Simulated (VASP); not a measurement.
# LiMg2 in VASP: notebook

The runs below take LiMg2 through single point, with PBEsol.

Everything below comes from runs of VASP 6.6.1. Logs are shortened: lines on timing, memory, paths and dates and some standing lists are left out, and cuts for length are marked.

### Step 1. The cell of the first run

The structure is hexagonal, space group P6_3/mmc (No. 194). The conventional cell has a = 3.159 Å, b = 3.159 Å, c = 14.971 Å, α = 90.00°, β = 90.00°, γ = 120.00°. Li (site symmetry -6m2) has 6 Mg at 3.06 Å and 6 Li at 3.16 Å within 4.0 Å. Within 4.0 Å of Mg (site symmetry 3m) lie 3 Li at 3.06 Å and 9 Mg at 3.15 to 3.16 Å.

### Step 2. Single point, PBEsol

Input file INCAR:

```
SYSTEM = LiMg2
PREC = Accurate
ENCUT = 520
EDIFF = 1E-7
ISMEAR = 0
SIGMA = 0.05
LREAL = .False.
LASPH = .True.
NELM = 80
ALGO = Fast
ISIF = 2
LWAVE = .False.
LCHARG = .False.
GGA = PS
NBANDS = 16
```

Input file KPOINTS:

```
regular mesh
0
Gamma
  12 12 4
  0 0 0
```

Input file POSCAR:

```
LiMg2
1.0
    3.1590937709      0.0000000000      0.0000000000
   -1.5795468855      2.7358554586      0.0000000000
    0.0000000000      0.0000000000     14.9707913700
Li Mg
2 4
Direct
    0.3333333300      0.6666666700      0.2500000000
    0.6666666700      0.3333333300      0.7500000000
    0.6666666700      0.3333333300      0.4140301300
    0.6666666700      0.3333333300      0.0859698700
    0.3333333300      0.6666666700      0.9140301300
    0.3333333300      0.6666666700      0.5859698700
```

Potentials or basis: VASP PAW PBE potentials, release 64 (Li_sv, Mg).

Run with:

```
> cat potpaw_PBE.64/Li_sv/POTCAR potpaw_PBE.64/Mg/POTCAR > POTCAR
> mpirun -np 1 vasp_std > vasp.out
```

OUTCAR:

```text
SYSTEM = LiMg2
   PREC = Accurate
   ENCUT = 520
   EDIFF = 1E-7
   ISMEAR = 0
   LREAL = .False.
   LASPH = .True.
   NELM = 80
   ISIF = 2
   GGA = PS

 ion  position               nearest neighbor table
   1  0.333  0.667  0.250-   3 3.06   4 3.06   3 3.06   4 3.06   3 3.06   4 3.06
   2  0.667  0.333  0.750-   5 3.06   6 3.06   5 3.06   6 3.06   5 3.06   6 3.06
   3  0.667  0.333  0.414-   1 3.06   1 3.06   1 3.06   6 3.15   6 3.15   6 3.15
   4  0.667  0.333  0.086-   1 3.06   1 3.06   1 3.06   5 3.15   5 3.15   5 3.15
   5  0.333  0.667  0.914-   2 3.06   2 3.06   2 3.06   4 3.15   4 3.15   4 3.15
   6  0.333  0.667  0.586-   2 3.06   2 3.06   2 3.06   3 3.15   3 3.15   3 3.15

  LATTYP: Found a hexagonal cell.
 ALAT       =     3.1590937709
 C/A-ratio  =     4.7389512486

  Lattice vectors:

 A1 = (   3.1590937709,   0.0000000000,   0.0000000000)
 A2 = (  -1.5795468855,   2.7358554586,   0.0000000000)
 A3 = (   0.0000000000,   0.0000000000,  14.9707913700)

Analysis of symmetry for initial positions (statically):
=====================================================================
 Subroutine PRICEL returns:
 Original cell was already a primitive cell.

 Routine SETGRP: Setting up the symmetry group for a
 hexagonal supercell.

 Subroutine GETGRP returns: Found 24 space group operations
 (whereof 12 operations were pure point group operations)
 out of a pool of 24 trial point group operations.

The static configuration has the point symmetry D_3d.
 The point group associated with its full space group is D_6h.

Analysis of symmetry for dynamics (positions and initial velocities):
=====================================================================
 Subroutine PRICEL returns:
 Original cell was already a primitive cell.

 Routine SETGRP: Setting up the symmetry group for a
 hexagonal supercell.

 Subroutine GETGRP returns: Found 24 space group operations
 (whereof 12 operations were pure point group operations)
 out of a pool of 24 trial point group operations.

The dynamic configuration has the point symmetry D_3d.
 The point group associated with its full space group is D_6h.

 Subroutine INISYM returns: Found 24 space group operations
 (whereof 12 operations are pure point group operations),
 and found     1 'primitive' translations

----------------------------------------------------------------------------------------

                                     Primitive cell

  volume of cell :     129.3899

  direct lattice vectors                    reciprocal lattice vectors
     3.159093771  0.000000000  0.000000000     0.316546476  0.182758193  0.000000000
    -1.579546886  2.735855459  0.000000000     0.000000000  0.365516386  0.000000000
     0.000000000  0.000000000 14.970791370     0.000000000  0.000000000  0.066796736

  length of vectors
     3.159093771  3.159093771 14.970791370     0.365516386  0.365516386  0.066796736

  position of ions in fractional coordinates (direct lattice)
     0.333333330  0.666666670  0.250000000
     0.666666670  0.333333330  0.750000000
     0.666666670  0.333333330  0.414030130
     0.666666670  0.333333330  0.085969870
     0.333333330  0.666666670  0.914030130
     0.333333330  0.666666670  0.585969870

  ion indices of the primitive-cell ions
   primitive index   ion index
                 1           1
                 2           2
                 3           3
                 4           4
                 5           5
                 6           6

----------------------------------------------------------------------------------------

 KPOINTS: regular mesh

Automatic generation of k-mesh.
 Grid dimensions read from file:
 generate k-points for:   12   12    4

 Generating k-lattice:

  Cartesian coordinates                     Fractional coordinates (reciprocal lattice)
     0.026378873  0.015229849  0.000000000     0.083333333  0.000000000  0.000000000
     0.000000000  0.030459699  0.000000000     0.000000000  0.083333333  0.000000000
     0.000000000  0.000000000  0.016699184     0.000000000  0.000000000  0.250000000

  Length of vectors
     0.030459699  0.030459699  0.016699184

  Shift w.r.t. Gamma in fractional coordinates (k-lattice)
     0.000000000  0.000000000  0.000000000

 Subroutine IBZKPT returns following result:
 ===========================================

 Found     57 irreducible k-points:

 Following reciprocal coordinates:
            Coordinates               Weight
  0.000000  0.000000  0.000000      1.000000
  0.083333 -0.000000  0.000000      6.000000
  0.166667 -0.000000  0.000000      6.000000
  0.250000  0.000000  0.000000      6.000000
  0.333333 -0.000000  0.000000      6.000000
  0.416667  0.000000  0.000000      6.000000
[... 16 lines left out ...]
  0.250000  0.000000  0.250000     12.000000
  0.333333 -0.000000  0.250000     12.000000
 [... further k-points ...]
   k-points           NKPTS =     57   k-points in BZ     NKDIM =     57   number of bands    NBANDS=     16
   number of dos      NEDOS =    301   number of ions     NIONS =      6
   total plane-waves  NPLWV =  64512
   dimension x,y,z NGX =    24 NGY =   24 NGZ =  112
   dimension x,y,z NGXF=    48 NGYF=   48 NGZF=  224
   ions per type =               2   4
   NGX,Y,Z   is equivalent  to a cutoff of  12.63, 12.63, 12.44 a.u.
   NGXF,Y,Z  is equivalent  to a cutoff of  25.26, 25.26, 24.87 a.u.
 SYSTEM =  LiMg2
   PREC   = accura    normal or accurate (medium, high low for compatibility)
   ISTART =      0    job   : 0-new  1-cont  2-samecut
   ICHARG =      2    charge: 1-file 2-atom 10-const
   ISPIN  =      1    spin polarized calculation?
   LNONCOLLINEAR =      F non collinear calculations
   LSORBIT =      F    spin-orbit coupling
   LASPH  =      T    aspherical Exc in radial PAW
   ENCUT  =  520.0 eV  38.22 Ry    6.18 a.u.   5.87  5.87 27.84*2*pi/ulx,y,z
   NELM   =     80;   NELMIN=  2; NELMDL= -5     # of ELM steps
   EDIFF  = 0.1E-06   stopping-criterion for ELM
   LREAL  =      F    real-space projection
   EDIFFG = 0.1E-05   stopping-criterion for IOM
   NSW    =      0    number of steps for IOM
   IBRION =     -1    ionic relax: 0-MD 1-quasi-New 2-CG
   NFREE  =      0    steps in history (QN), initial steepest desc. (CG)
   ISIF   =      2    stress and relaxation
   ISYM   =      2    0-nonsym 1-usesym 2-fastsym
   POTIM  = 0.5000    time-step for ionic-motion
   TEBEG  =    0.0;   TEEND  =   0.0 temperature during run
   PSTRESS=    0.0 pullay stress
   NELECT =      14.0000    total number of electrons
   NUPDOWN=      -1.0000    fix difference up-down
   EMIN   =  10.00;   EMAX   =-10.00  energy-range for DOS
   EFERMI =   0.00;   METHOD = LEGACY
   ISMEAR =     0;   SIGMA  =   0.05  broadening in eV -4-tet -1-fermi 0-gaus
   EFERMI_NEDOS =   21; number of points for ismear=-14 and -15
   IALGO  =     68    algorithm
   IMIX   =      4    mixing-type and parameters
     AMIX     =   0.40;   BMIX     =  1.00
     AMIX_MAG =   1.60;   BMIX_MAG =  1.00
  volume/ion in A,a.u.               =      21.56       145.53
  Fermi-wavevector in a.u.,A,eV,Ry     =   0.780101  1.474177  8.279923  0.608557
  Thomas-Fermi vector in A             =   1.883342
   LORBIT       =      0    0 simple, 1 ext, 2 COOP (PROOUT), +10 PAW based schemes
   GGA     = PS    functional components
   LHFCALC =     F    Hartree Fock is set to
   AEXX    =    0.0000 exact exchange contribution
   IVDW    =     0    specifies the selected vdW correction
   LEPSILON=     F    determine dielectric tensor
   LRPA    =     F    only Hartree local field effects (RPA)
 non-spin polarized calculation
 RMM-DIIS sequential band-by-band and
 Gauss-broadening in eV      SIGMA  =   0.05
  energy-cutoff  :      520.00
  volume of cell :      129.39
 maximum number of plane-waves:      3512
 NGX is ok and might be reduce to    24
   NGX = 11   NGY = 11   NGZ = 55

 number of electron      14.0000008 magnetization

 Free energy of the ion-electron system (eV)
  ---------------------------------------------------
  ext. energy  EPLUGINS =         0.00000000
  ---------------------------------------------------
  free energy    TOTEN  =       -10.98364728 eV

  energy without entropy =      -10.97900847  energy(sigma->0) =      -10.98132787

 E-fermi :   2.0241     XC(G=0):  -8.1492

 val. band max:        2.0217847888   @ k =   0.3333   0.3333   0.0000
 cond. band min:       2.0387775911   @ k =   0.4167   0.1667   0.5000
 fundamental gap:      0.0169928023
 Fermi energy:         2.0240736541

 k-point     1 :       0.0000    0.0000    0.0000
  band No.  band energies     occupation
      1     -43.6895      2.00000
      2     -43.6894      2.00000
      3      -4.3890      2.00000
      4      -4.2549      2.00000
      5      -2.7142      2.00000
      6      -2.0191      2.00000
[... 8 lines left out ...]
     15      13.2131      0.00000
     16      13.2245      0.00000

 k-point     2 :       0.0833   -0.0000    0.0000
  band No.  band energies     occupation
      1     -43.6889      2.00000
      2     -43.6888      2.00000
      3      -4.2518      2.00000
      4      -4.1156      2.00000
      5      -2.5866      2.00000
      6      -1.8811      2.00000
[... 8 lines left out ...]
     15      11.9129      0.00000
     16      12.2875      0.00000

 k-point     3 :       0.1667   -0.0000    0.0000
  band No.  band energies     occupation
      1     -43.6872      2.00000
      2     -43.6872      2.00000
      3      -3.8415      2.00000
      4      -3.6989      2.00000
      5      -2.2054      2.00000
      6      -1.4689      2.00000
[... 8 lines left out ...]
     15      10.9203      0.00000
     16      11.2501      0.00000
[... 362 lines left out ...]
 k-point    23 :       0.2500    0.0000    0.2500
  band No.  band energies     occupation
      1     -43.6850      2.00000
      2     -43.6850      2.00000
      3      -3.1430      2.00000
      4      -3.0357      2.00000
      5      -1.4876      2.00000
      6      -0.9586      2.00000
[... 8 lines left out ...]
     15       8.8940      0.00000
     16       9.5793      0.00000

 k-point    24 :       0.3333   -0.0000    0.2500
  band No.  band energies     occupation
      1     -43.6828      2.00000
      2     -43.6828      2.00000
      3      -2.1997      2.00000
      4      -2.0824      2.00000
      5      -0.6139      2.00000
      6      -0.0484      2.00000
[... 8 lines left out ...]
     15       7.7394      0.00000
     16       8.6393      0.00000

 [... further k-points ...]

------------------------ aborting loop because EDIFF is reached ----------------------------------------

  FORCE on cell =-STRESS in cart. coord.  units (eV):
  Direction    XX          YY          ZZ          XY          YZ          ZX
  --------------------------------------------------------------------------------------
  -------------------------------------------------------------------------------------
  Total       -0.7408328     -0.7408328      0.7998363      0.0000000      0.0000000     -0.0000000
  in kB       -9.1734011     -9.1734011      9.9040149      0.0000000      0.0000000     -0.0000000
  external PRESSURE =      -2.8142625 kB  Pullay stress =       0.0000000 kB

 VOLUME and BASIS-vectors are now :
 -----------------------------------------------------------------------------
  energy-cutoff  :      520.00
  volume of cell :      129.39
      direct lattice vectors                 reciprocal lattice vectors
     3.159093771  0.000000000  0.000000000     0.316546476  0.182758193  0.000000000
    -1.579546886  2.735855459  0.000000000     0.000000000  0.365516386  0.000000000
     0.000000000  0.000000000 14.970791370     0.000000000  0.000000000  0.066796736

 POSITION                                       TOTAL-FORCE (eV/Angst)
 -----------------------------------------------------------------------------------
     -0.00000      1.82390      3.74270        -0.000000      0.000000      0.000000
      1.57955      0.91195     11.22809         0.000000     -0.000000      0.000000
      1.57955      0.91195      6.19836         0.000000      0.000000     -0.123727
      1.57955      0.91195      1.28704         0.000000      0.000000      0.123727
     -0.00000      1.82390     13.68375         0.000000     -0.000000     -0.123727
     -0.00000      1.82390      8.77243         0.000000     -0.000000      0.123727
 -----------------------------------------------------------------------------------
    total drift:                               -0.000002      0.000001      0.000000

  FREE ENERGIE OF THE ION-ELECTRON SYSTEM (eV)
  ---------------------------------------------------
  free  energy   TOTEN  =       -10.9836472832 eV

  energy  without entropy=      -10.9790084654  energy(sigma->0) =      -10.98132787
```

Wall time 1.7 min (1 thread of Intel Xeon 6975P-C (Granite Rapids), shared host); peak memory 0.29 GiB.

What came out:

```yaml
Free_energy: -10.9836 eV
Largest_force: 0.124 eV/Å
Band_gap_on_the_k_mesh: zero (bands 7 and 8 overlap by 2.92 eV)
```

Forces on the atoms (eV/Å):
```
Li   0.000  0.000  0.000
Li   0.000  0.000  0.000
Mg   0.000  0.000 -0.124
Mg   0.000  0.000  0.124
Mg   0.000  0.000 -0.124
Mg   0.000  0.000  0.124
```

Caveat: the cutoff is under 1.25 times the usual one of these potentials, so pressure, stress and relaxed cells hold a basis-set (Pulay) error; the PAW data sets were made with another functional, which shifts forces and pressure a little.

### Step 3. Single point, PBEsol

This run uses another cell than the first one, of 22.86 Å³/atom.

Input file INCAR:

```
PREC     = Accurate       # precision mode
ENCUT    = 520            # plane-wave cutoff, eV
EDIFF    = 1E-7           # SCF threshold, eV
ISMEAR   = 0              # smearing method
SIGMA    = 0.05           # smearing width, eV
LREAL    = False          # projectors in reciprocal space
LASPH    = True           # aspherical terms in the spheres
NELM     = 60             # most SCF steps
ALGO     = Normal         # electronic algorithm
ISIF     = 2              # what is computed and relaxed
LWAVE    = False          # write WAVECAR
LCHARG   = False          # write CHGCAR
GGA      = PS             # functional
NBANDS   = 16             # bands
```

Input file KPOINTS:

```
regular mesh
0
Gamma
  12 12 4
```

POSCAR, as its differences from that of step 2:

```diff
@@ -2,5 +2,5 @@
 1.0
-    3.1590937709      0.0000000000      0.0000000000
-   -1.5795468855      2.7358554586      0.0000000000
-    0.0000000000      0.0000000000     14.9707913700
+    3.2210525160      0.0000000000      0.0000000000
+   -1.6105262581      2.7895133059      0.0000000000
+    0.0000000000      0.0000000000     15.2644108427
 Li Mg
```

Potentials or basis: VASP PAW PBE potentials, release 64 (Li_sv, Mg).

Run with:

```
> cat potpaw_PBE.64/Li_sv/POTCAR potpaw_PBE.64/Mg/POTCAR > POTCAR
> mpirun -np 1 vasp_std > vasp.out
```

Run time: 68 s. Hardware: 1 thread of Intel Xeon 6975P-C (Granite Rapids), shared host; peak memory 0.29 GiB.

It converged, with:

```
Free energy            : -10.9339 eV
Largest force          : 0.067 eV/Å
Band gap on the k mesh : zero (bands 7 and 8 overlap by 2.84 eV)
```

Forces on the atoms (eV/Å):
```
Li   0.000  0.000  0.000
Li   0.000  0.000  0.000
Mg   0.000  0.000 -0.067
Mg   0.000  0.000  0.067
Mg   0.000  0.000 -0.067
Mg   0.000  0.000  0.067
```

Levels at points of the mesh, in eV from the Fermi level:
```
           k point  band 5  band 6  band 7  band 8  band 9  band 10
(0.00, 0.00, 0.00)   -4.61   -3.93   -2.52   -0.93    0.57     3.42
(0.50, 0.00, 0.00)   -1.40   -1.39   -0.59   -0.23    0.82     0.85
(0.00, 0.00, 0.50)   -4.32   -4.32   -1.82   -1.82    1.80     1.80
(0.50, 0.00, 0.50)   -1.43   -1.43   -0.35   -0.35    0.67     0.67
```

Caveat: the cutoff is under 1.25 times the usual one of these potentials, so pressure, stress and relaxed cells hold a basis-set (Pulay) error; the PAW data sets were made with another functional, which shifts forces and pressure a little.

### Step 4. Single point, PBEsol

Input file INCAR:

```
SYSTEM = LiMg2
  PREC = Accurate
  ENCUT = 520
  EDIFF = 1E-7
  ISMEAR = 0
  SIGMA = 0.05
  LREAL = .FALSE.
  LASPH = .TRUE.
  NELM = 60
  ALGO = Fast
  ISIF = 2
  LWAVE = .FALSE.
  LCHARG = .FALSE.
  GGA = PS
  NBANDS = 16
```

Input file KPOINTS:

```
Automatic mesh
0
G
  12 12 4
  0 0 0
```

Input file POSCAR:

```
LiMg2
1.0
    3.1590937709      0.0000000000      0.0000000000
   -1.5795468855      2.7358554586      0.0000000000
    0.0000000000      0.0000000000     14.9707913700
Li Mg
2 4
Direct
    0.3333333300      0.6666666700      0.2500000000
    0.6666666700      0.3333333300      0.7500000000
    0.6666666700      0.3333333300      0.4140301300
    0.6666666700      0.3333333300      0.0859698700
    0.3367287218      0.6670633484      0.9206752526
    0.3333333300      0.6666666700      0.5859698700
```

Run with:

```
> cat potpaw_PBE.64/Li_sv/POTCAR potpaw_PBE.64/Mg/POTCAR > POTCAR
> mpirun -np 1 vasp_std > vasp.out
```

Run time: 7.7 min. Hardware: 1 thread of Intel Xeon 6975P-C (Granite Rapids), shared host; peak memory 0.63 GiB.

It converged, with:

| Item | Value |
| --- | --- |
| Free energy | -10.9593 eV |
| Largest force | 0.368 eV/Å |
| Band gap on the k mesh | zero (bands 7 and 8 overlap by 2.89 eV) |

Forces in eV/Å, atoms in the order of the input:
```
Li   0.000  0.000  0.002
Li   0.002  0.000  0.098
Mg   0.000  0.000 -0.133
Mg   0.005  0.000  0.274
Mg  -0.007 -0.001 -0.368
Mg   0.000  0.000  0.127
```

Levels at points of the mesh, in eV from the Fermi level:
```
           k point  band 5  band 6  band 7  band 8  band 9  band 10
(0.00, 0.00, 0.00)   -4.69   -3.99   -2.59   -0.95    0.66     3.59
(0.50, 0.00, 0.00)   -1.49   -1.43   -0.58   -0.17    0.93     0.99
(0.00, 0.50, 0.00)   -1.49   -1.43   -0.58   -0.17    0.93     0.99
(0.50, 0.50, 0.00)   -1.49   -1.43   -0.58   -0.17    0.93     0.99
(0.00, 0.00, 0.50)   -4.44   -4.35   -1.88   -1.84    1.89     1.94
(0.50, 0.00, 0.50)   -1.49   -1.45   -0.36   -0.31    0.78     0.81
(0.00, 0.50, 0.50)   -1.49   -1.45   -0.36   -0.31    0.78     0.81
(0.50, 0.50, 0.50)   -1.49   -1.45   -0.36   -0.31    0.79     0.81
```

Caveat: the cutoff is under 1.25 times the usual one of these potentials, so pressure, stress and relaxed cells hold a basis-set (Pulay) error; the PAW data sets were made with another functional, which shifts forces and pressure a little.

### Step 5. The runs side by side

| cell | gap on the mesh (eV) | largest force (eV/Å) |
| --- | --- | --- |
| a = 3.159, b = 3.159, c = 14.971 Å, angles 90.0, 90.0, 120.0°, 6 atoms, atomic positions A | none | 0.12 |
| a = 3.221, b = 3.221, c = 15.264 Å, angles 90.0, 90.0, 120.0°, 6 atoms, atomic positions A | none | 0.07 |
| a = 3.159, b = 3.159, c = 14.971 Å, angles 90.0, 90.0, 120.0°, 6 atoms, atomic positions B | none | 0.37 |

Alike in all rows: task single point; level PBEsol; potentials or basis VASP PAW PBE potentials, release 64 (Li_sv, Mg); no spin polarisation; k mesh 12 × 12 × 4; cutoff (eV) 520; smearing gaussian 0.05 eV.

Caveats: the cutoff is under 1.25 times the usual one of these potentials, so pressure, stress and relaxed cells hold a basis-set (Pulay) error; the PAW data sets were made with another functional, which shifts forces and pressure a little.

Total energies depend on the potentials used, so only differences within one code and one set of settings carry meaning.

The gap in the log of VASP goes by the Fermi energy; the results here count the filled bands.